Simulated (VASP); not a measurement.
# Born charge of WS2 (Tungstenite) from moved atoms

How much charge moves with an atom of WS2 (Tungstenite)? The cell has space group P6_3/mmc. The start is a cell from a database of measured crystal structures.

Main program and level: VASP 6.6.1; LDA, no spin polarisation; plane waves and PAW (W, S), in the first sound run; inputs show where later runs differ.

The database entry behind the starting cell differs from later determinations by our own check (an axis about 1.4 % long against later determinations), so it need not match the best structure at ambient conditions.

### 1. The structure

It takes space group P6_3/mmc (No. 194, hexagonal). Conventional cell: a = 3.180 Å, b = 3.180 Å, c = 12.500 Å, α = 90.00°, β = 90.00°, γ = 120.00°. Nearest to W lie 6 S at 2.41 Å. Nearest to S lie 3 W at 2.41 Å. Farther neighbours and most contacts between anions are not listed.

As a file:

```xyz
6
Lattice="3.1800 0.0000 0.0000 -1.5900 2.7540 0.0000 0.0000 0.0000 12.5000" Properties=species:S:1:pos:R:3 pbc="T T T"
W     0.0000    1.8360    3.1250
W     1.5900    0.9180    9.3750
S     0.0000    1.8360    7.8125
S     1.5900    0.9180    1.5625
S     0.0000    1.8360   10.9375
S     1.5900    0.9180    4.6875
```

### 2. Relaxation

The atoms are relaxed first inside the given cell, which is kept (ISIF = 2), since the response to fields depends on the positions.

Input file INCAR:

```
SYSTEM = WS2
PREC = Accurate
ENCUT = 400
EDIFF = 1E-06
NELM = 100
ISMEAR = 0
SIGMA = 0.05
LREAL = .FALSE.
ALGO = Normal
GGA = CA
NBANDS = 24
LASPH = .TRUE.
LWAVE = .FALSE.
LCHARG = .FALSE.
KPAR = 2
IBRION = 2
NSW = 60
ISIF = 2
EDIFFG = -0.01
```

Input file POSCAR:

```
WS2
1.0
    3.1800000000      0.0000000000      0.0000000000
   -1.5900000000      2.7539607840      0.0000000000
    0.0000000000      0.0000000000     12.5000000000
W S
2 4
Direct
    0.3333333333      0.6666666667      0.2500000000
    0.6666666667      0.3333333333      0.7500000000
    0.3333333333      0.6666666667      0.6250000000
    0.6666666667      0.3333333333      0.1250000000
    0.3333333333      0.6666666667      0.8750000000
    0.6666666667      0.3333333333      0.3750000000
```

Input file KPOINTS:

```
Automatic mesh
0
Gamma
7 7 2
0 0 0
```

PAW data sets: W and S (PBE family, release 64).

On the command line:

```console
$ mpirun -np 2 vasp_std
```

The program printed:

```text
[banner, memory and clock lines left out]
running    2 mpi-ranks, on    1 nodes
 distrk:  each k-point on    1 cores,    2 groups
 distr:  one band on    1 cores,    1 groups

 POSCAR found type information on POSCAR W S
 POSCAR found :  2 types and       6 ions
|                                                                             |
|               ----> ADVICE to this user running VASP <----                  |
|                                                                             |
|     You enforced a specific xc type in the INCAR file but a different       |
|     [... a line on the potential file left out ...]
|     I HOPE YOU KNOW WHAT YOU ARE DOING!                                     |
|                                                                             |

 LDA part: xc-table for (Slater(with rela. corr.)+CA(PZ))
 , standard interpolation
 POSCAR, INCAR and KPOINTS ok, starting setup
 FFT: planning ... GRIDC
 FFT: planning ... GRID_SOFT
 FFT: planning ... GRID
 WAVECAR not read
 entering main loop
       N       E                     dE             d eps       ncg     rms          rms(c)
DAV:   1     0.155476498857E+03    0.15548E+03   -0.13996E+04   768   0.108E+03
DAV:   2    -0.432457550148E+02   -0.19872E+03   -0.19052E+03  1072   0.252E+02
DAV:   3    -0.552602250606E+02   -0.12014E+02   -0.11925E+02  1040   0.628E+01
DAV:   4    -0.555335598427E+02   -0.27333E+00   -0.27287E+00  1040   0.105E+01
DAV:   5    -0.555395873593E+02   -0.60275E-02   -0.60241E-02  1064   0.134E+00    0.419E+01
DAV:   6    -0.531477861383E+02    0.23918E+01   -0.10829E+01  1144   0.162E+01    0.183E+01
DAV:   7    -0.528551490138E+02    0.29264E+00   -0.36080E+00  1032   0.106E+01    0.945E+00
DAV:   8    -0.527007070032E+02    0.15444E+00   -0.47217E-01  1088   0.447E+00    0.142E+00
DAV:   9    -0.526938843065E+02    0.68227E-02   -0.79101E-02  1072   0.150E+00    0.523E-01
DAV:  10    -0.526922349524E+02    0.16494E-02   -0.14074E-02  1096   0.684E-01    0.361E-01
DAV:  11    -0.526921577401E+02    0.77212E-04   -0.15778E-03  1088   0.232E-01    0.133E-01
DAV:  12    -0.526920813698E+02    0.76370E-04   -0.31646E-04  1088   0.115E-01    0.577E-02
DAV:  13    -0.526920793520E+02    0.20179E-05   -0.32665E-05  1056   0.296E-02    0.875E-03
DAV:  14    -0.526920790443E+02    0.30772E-06   -0.28933E-06   888   0.930E-03
   1 F= -.52692079E+02 E0= -.52692079E+02  d E =-.526921E+02
 curvature:   0.00 expect dE= 0.000E+00 dE for cont linesearch  0.000E+00
 trial: gam= 0.00000 g(F)=  0.139E-01 g(S)=  0.000E+00 ort = 0.000E+00 (trialstep = 0.100E+01)
 search vector abs. value=  0.139E-01
 bond charge predicted
       N       E                     dE             d eps       ncg     rms          rms(c)
DAV:   1    -0.526959884373E+02   -0.39091E-02   -0.75784E-01   768   0.412E+00    0.596E-01
DAV:   2    -0.526993176969E+02   -0.33293E-02   -0.42540E-02   992   0.137E+00    0.668E-01
DAV:   3    -0.526992973570E+02    0.20340E-04   -0.61168E-04   992   0.156E-01    0.538E-01
DAV:   4    -0.526992516973E+02    0.45660E-04   -0.14086E-03   936   0.187E-01    0.107E-01
DAV:   5    -0.526991896458E+02    0.62052E-04   -0.28843E-04   928   0.968E-02    0.324E-02
DAV:   6    -0.526991817150E+02    0.79308E-05   -0.20487E-05  1032   0.251E-02    0.365E-02
DAV:   7    -0.526991716602E+02    0.10055E-04   -0.25935E-05   944   0.247E-02    0.870E-03
DAV:   8    -0.526991714437E+02    0.21648E-06   -0.71875E-06   896   0.133E-02
   2 F= -.52699171E+02 E0= -.52699171E+02  d E =-.709240E-02
 trial-energy change:   -0.007092  1 .order   -0.007056   -0.013863   -0.000249
 step:   1.0180(harm=  1.0183)  dis= 0.01316  next Energy=   -52.699174 (dE=-0.709E-02)
 reached required accuracy - stopping structural energy minimisation
```

It took 37 s on 2 MPI ranks of AMD EPYC 7R43, shared host; peak memory 0.33 GiB.

Lines that name or quote the potential files are left out of all logs, and their timing lines are given in words.

OUTCAR, selected parts (step 2):

```text
ion  position               nearest neighbor table
   1  0.333  0.667  0.250-   4 2.41   6 2.41   4 2.41   6 2.41   4 2.41   6 2.41
   2  0.667  0.333  0.750-   3 2.41   5 2.41   3 2.41   5 2.41   3 2.41   5 2.41
   3  0.333  0.667  0.625-   2 2.41   2 2.41   2 2.41
   4  0.667  0.333  0.125-   1 2.41   1 2.41   1 2.41
   5  0.333  0.667  0.875-   2 2.41   2 2.41   2 2.41
   6  0.667  0.333  0.375-   1 2.41   1 2.41   1 2.41

  LATTYP: Found a hexagonal cell.
 ALAT       =     3.1800000000
 C/A-ratio  =     3.9308176101

 Subroutine GETGRP returns: Found 24 space group operations
 (whereof 12 operations were pure point group operations)

The static configuration has the point symmetry D_3d.
 The point group associated with its full space group is D_6h.

 Found     16 irreducible k-points:

   k-points           NKPTS =     16   k-points in BZ     NKDIM =     16   number of bands    NBANDS=     24

   dimension x,y,z NGX =    24 NGY =   24 NGZ =   84
   dimension x,y,z NGXF=    48 NGYF=   48 NGZF=  168

   ENCUT  =  400.0 eV  29.40 Ry    5.42 a.u.   5.19  5.19 20.38*2*pi/ulx,y,z

   NELECT =      36.0000    total number of electrons

 k-points in reciprocal lattice and weights: Automatic mesh
   0.00000000  0.00000000  0.00000000       0.010
   0.14285714  0.00000000  0.00000000       0.061
   0.28571429  0.00000000  0.00000000       0.061
   0.42857143  0.00000000  0.00000000       0.061
   0.14285714  0.14285714  0.00000000       0.061
   0.28571429  0.14285714  0.00000000       0.122
   0.42857143  0.14285714  0.00000000       0.061
   0.28571429  0.28571429  0.00000000       0.061
   0.00000000  0.00000000  0.50000000       0.010
[...]
0.42857143  0.14285714  0.50000000       0.061
   0.28571429  0.28571429  0.50000000       0.061

 average (electrostatic) potential at core
       1 -39.9438       2 -39.9438       3 -86.0386       4 -86.0386       5 -86.0386
       6 -86.0386

 E-fermi :   6.0802

 k-point     1 :       0.0000    0.0000    0.0000
  band No.  band energies     occupation
    ...
     14       3.5197      2.00000
     15       3.5197      2.00000
     16       4.3315      2.00000
     17       4.7289      2.00000
     18       5.8653      2.00000
     19       8.0910      0.00000
     20       8.0910      0.00000
     21       8.0987      0.00000
     22       8.0987      0.00000
     23       8.2376      0.00000
    ...

 k-point     2 :       0.1429    0.0000    0.0000
  band No.  band energies     occupation
    ...
     14       3.0540      2.00000
     15       3.5719      2.00000
     16       4.4904      2.00000
     17       4.6952      2.00000
     18       5.2387      2.00000
     19       7.5659      0.00000
     20       7.8972      0.00000
     21       7.9417      0.00000
     22       8.1117      0.00000
     23       8.1132      0.00000
    ...

 k-point     3 :       0.2857    0.0000    0.0000
  band No.  band energies     occupation
    ...
     14       3.2588      2.00000
     15       3.3293      2.00000
     16       3.8567      2.00000
     17       4.0219      2.00000
     18       4.2058      2.00000
     19       7.2826      0.00000
     20       7.6445      0.00000
     21       7.8120      0.00000
     22       8.1665      0.00000
     23       8.3374      0.00000
    ...

  Total       -3.3160427     -3.3160427     -0.8324131      0.0000000      0.0000000      0.0000000
  in kB      -48.5328522    -48.5328522    -12.1830101      0.0000000      0.0000000      0.0000000
  external PRESSURE =     -36.4162382 kB  Pullay stress =       0.0000000 kB

  energy-cutoff  :      400.00
  volume of cell :      109.47
      direct lattice vectors                 reciprocal lattice vectors
     3.180000000  0.000000000  0.000000000     0.314465409  0.181556688  0.000000000
    -1.590000000  2.753960784  0.000000000     0.000000000  0.363113377  0.000000000
     0.000000000  0.000000000 12.500000000     0.000000000  0.000000000  0.080000000

 POSITION                                       TOTAL-FORCE (eV/Angst)
 -----------------------------------------------------------------------------------
     -0.00000      1.83597      3.12500        -0.000000      0.000000     -0.000000
      1.59000      0.91799      9.37500        -0.000000     -0.000000     -0.000000
     -0.00000      1.83597      7.82543        -0.000000      0.000000      0.004805
      1.59000      0.91799      1.57543         0.000000      0.000000      0.004805
     -0.00000      1.83597     10.92457         0.000000     -0.000000     -0.004805
      1.59000      0.91799      4.67457        -0.000000      0.000000     -0.004805
 -----------------------------------------------------------------------------------
    total drift:                               -0.000000      0.000000     -0.000000

  FREE ENERGIE OF THE ION-ELECTRON SYSTEM (eV)
  ---------------------------------------------------
  free  energy   TOTEN  =       -52.6991714437 eV

  energy  without entropy=      -52.6991714437  energy(sigma->0) =      -52.69917144

 reached required accuracy - stopping structural energy minimisation

[... 3 further parts left out ...]
```

The PAW data sets were made with PBE, though LDA sets exist; this is a small mismatch. The data set W keeps the semicore shell frozen, which is cheaper and a little less accurate. The run keeps the 24 symmetry operations of its start, so it cannot find a distortion of lower symmetry.

Relaxation path:

| step | energy less that of the first step (eV) | largest force (eV/Å) |
| --- | --- | --- |
| 1 | 0.0000 | 0.2680 |
| 2 | -0.0071 | 0.0048 |

The atoms that moved most (Å):

| atom | dx | dy | dz | length |
| --- | --- | --- | --- | --- |
| S3 | 0.000 | 0.000 | 0.013 | 0.013 |
| S5 | 0.000 | 0.000 | -0.013 | 0.013 |
| S6 | 0.000 | 0.000 | -0.013 | 0.013 |
| S4 | 0.000 | 0.000 | 0.013 | 0.013 |

The relaxed structure:

```xyz
6
Lattice="3.1800 0.0000 0.0000 -1.5900 2.7540 0.0000 0.0000 0.0000 12.5000" Properties=species:S:1:pos:R:3 pbc="T T T"
W     0.0000    1.8360    3.1250
W     1.5900    0.9180    9.3750
S     0.0000    1.8360    7.8254
S     1.5900    0.9180    1.5754
S     0.0000    1.8360   10.9246
S     1.5900    0.9180    4.6746
```

Numbers from this step:

- free energy (TOTEN): -52.6992 eV
- Fermi energy: 6.080 eV
- pressure: -3.642 GPa

At LDA, with these data sets, the largest force is down to 0.0048 eV/Å.

### 3. Ground state

This step: PBE, no spin polarisation; plane waves and PAW (W, S) (VASP 6.6.1).

The next steps need an insulator, so the gap is checked first.

Input file INCAR:

```
SYSTEM = WS2
PREC = Accurate
ENCUT = 400
EDIFF = 1E-07
NELM = 100
ISMEAR = 0
SIGMA = 0.01
LREAL = .FALSE.
ALGO = Normal
GGA = PE
NBANDS = 24
LASPH = .TRUE.
LORBIT = 11
LWAVE = .FALSE.
LCHARG = .FALSE.
KPAR = 2
```

Input file POSCAR:

```
WS2
1.0
    3.1800000000      0.0000000000      0.0000000000
   -1.5900000000      2.7539607840      0.0000000000
    0.0000000000      0.0000000000     12.5000000000
W S
2 4
Direct
    0.3333333333      0.6666666667      0.2500000000
    0.6666666667      0.3333333333      0.7500000000
    0.3333333333      0.6666666667      0.6260344509
    0.6666666667      0.3333333333      0.1260344509
    0.3333333333      0.6666666667      0.8739655491
    0.6666666667      0.3333333333      0.3739655491
```

Input file KPOINTS:

```
Automatic mesh
0
Gamma
9 9 2
0 0 0
```

On the command line:

```console
$ mpirun -np 2 vasp_std
```

The program printed:

```text
[banner, memory and clock lines left out]
running    2 mpi-ranks, on    1 nodes
 distrk:  each k-point on    1 cores,    2 groups
 distr:  one band on    1 cores,    1 groups

 POSCAR found type information on POSCAR W S
 POSCAR found :  2 types and       6 ions
 LDA part: xc-table for (Slater+PW92), standard interpolation
 POSCAR, INCAR and KPOINTS ok, starting setup
 FFT: planning ... GRIDC
 FFT: planning ... GRID_SOFT
 FFT: planning ... GRID
 WAVECAR not read
 entering main loop
       N       E                     dE             d eps       ncg     rms          rms(c)
DAV:   1     0.160799410733E+03    0.16080E+03   -0.14153E+04  1152   0.108E+03
DAV:   2    -0.376616258801E+02   -0.19846E+03   -0.19125E+03  1616   0.253E+02
DAV:   3    -0.499450862344E+02   -0.12283E+02   -0.12186E+02  1536   0.628E+01
DAV:   4    -0.502260247994E+02   -0.28094E+00   -0.27975E+00  1552   0.105E+01
DAV:   5    -0.502353640365E+02   -0.93392E-02   -0.93337E-02  1568   0.155E+00    0.400E+01
DAV:   6    -0.477664878850E+02    0.24689E+01   -0.11415E+01  1688   0.166E+01    0.182E+01
DAV:   7    -0.474806661300E+02    0.28582E+00   -0.31324E+00  1536   0.102E+01    0.900E+00
DAV:   8    -0.473724600890E+02    0.10821E+00   -0.39691E-01  1600   0.396E+00    0.135E+00
DAV:   9    -0.473675611526E+02    0.48989E-02   -0.57905E-02  1600   0.132E+00    0.517E-01
DAV:  10    -0.473663251132E+02    0.12360E-02   -0.14039E-02  1640   0.676E-01    0.362E-01
DAV:  11    -0.473663591345E+02   -0.34021E-04   -0.17216E-03  1616   0.253E-01    0.112E-01
DAV:  12    -0.473663713843E+02   -0.12250E-04   -0.42912E-04  1592   0.128E-01    0.489E-02
DAV:  13    -0.473663790044E+02   -0.76202E-05   -0.36165E-05  1624   0.334E-02    0.208E-02
DAV:  14    -0.473663787358E+02    0.26859E-06   -0.13862E-06  1480   0.687E-03    0.423E-03
DAV:  15    -0.473663790188E+02   -0.28290E-06   -0.49143E-07  1440   0.430E-03    0.356E-03
DAV:  16    -0.473663791128E+02   -0.94055E-07   -0.65061E-08   960   0.142E-03
   1 F= -.47366379E+02 E0= -.47366379E+02  d E =-.190408E-12
```

Run time: 41 s. Hardware: 2 MPI ranks; peak memory 0.38 GiB; 78 s of CPU time.

From OUTCAR (step 3):

```text
 Found     24 irreducible k-points:

   k-points           NKPTS =     24   k-points in BZ     NKDIM =     24   number of bands    NBANDS=     24

   NELECT =      36.0000    total number of electrons

 E-fermi :   6.1244

 k-point     1 :       0.0000    0.0000    0.0000
  band No.  band energies     occupation
    ...
     14       3.7531      2.00000
     15       3.7531      2.00000
     16       4.5130      2.00000
     17       5.0145      2.00000
     18       6.0808      2.00000
     19       8.3229      0.00000
     20       8.3237      0.00000
     21       8.3306      0.00000
     22       8.3331      0.00000
     23       8.4557      0.00000
    ...

 k-point     2 :       0.1111   -0.0000    0.0000
  band No.  band energies     occupation
    ...
     14       3.4525      2.00000
     15       3.8130      2.00000
     16       4.6968      2.00000
     17       5.0001      2.00000
     18       5.6980      2.00000
     19       8.0540      0.00000
     20       8.1784      0.00000
     21       8.2643      0.00000
     22       8.2970      0.00000
     23       8.3692      0.00000
    ...

  Total        1.2668206      1.2668206      3.5837970      0.0000000      0.0000000     -0.0000000
  in kB       18.5409008     18.5409008     52.4516440      0.0000000      0.0000000     -0.0000000
  external PRESSURE =      29.8444819 kB  Pullay stress =       0.0000000 kB

 POSITION                                       TOTAL-FORCE (eV/Angst)
 -----------------------------------------------------------------------------------
     -0.00000      1.83597      3.12500         0.000000     -0.000000      0.000000
      1.59000      0.91799      9.37500         0.000000      0.000000      0.000000
     -0.00000      1.83597      7.82543        -0.000000     -0.000000     -0.344960
      1.59000      0.91799      1.57543         0.000000      0.000000     -0.344960
     -0.00000      1.83597     10.92457        -0.000000     -0.000000      0.344960
      1.59000      0.91799      4.67457         0.000000      0.000000      0.344960
 -----------------------------------------------------------------------------------
    total drift:                               -0.000000      0.000000     -0.000000

  FREE ENERGIE OF THE ION-ELECTRON SYSTEM (eV)
  ---------------------------------------------------
  free  energy   TOTEN  =       -47.3663791128 eV

  energy  without entropy=      -47.3663791128  energy(sigma->0) =      -47.36637911

 total charge
# of ion       s       p       d       tot
------------------------------------------
    1        0.570   0.717   4.267   5.554
    2        0.570   0.717   4.267   5.554
    3        1.360   2.366   0.000   3.725
    4        1.360   2.366   0.000   3.725
    5        1.360   2.366   0.000   3.725
    6        1.360   2.366   0.000   3.725
--------------------------------------------------
tot          6.578  10.898   8.534  26.009

[... 6 parts as in an earlier step ...]

[... 7 further parts left out ...]
```

The gap is read on the k-mesh alone, so it is an upper bound where the band edges lie off the mesh.

This step gave:

```
free energy (TOTEN)            : -47.37 eV
Fermi energy                   : 6.124 eV
pressure                       : 2.984 GPa
gap on the k-mesh              : 1.108 eV
least direct gap on the k-mesh : 1.704 eV
```

The cell has a gap of 1.11 eV on this mesh and a pressure of +3.0 GPa, which holds the misfit of the given cell and coordinates with this functional, and any error of cutoff, mesh and data sets. Spin-orbit coupling is left out, which can shift or reorder these edges. Forces of up to 0.34 eV/Å remain in these settings.

(Part 1 of 3 ends here.)

[Lines on the potential files, build, host, timing and source positions are cut from VASP's logs without a mark.]

[Logs are printed without paths, hosts, clocks, repeated set-up lines and the standing remarks that a program may print on its own settings, such as how far it seeks lower states.]

[Hosts, paths, dates, database ids (printed as entryN), source tags and the programs' standing remarks are cut or masked in the printed files.]
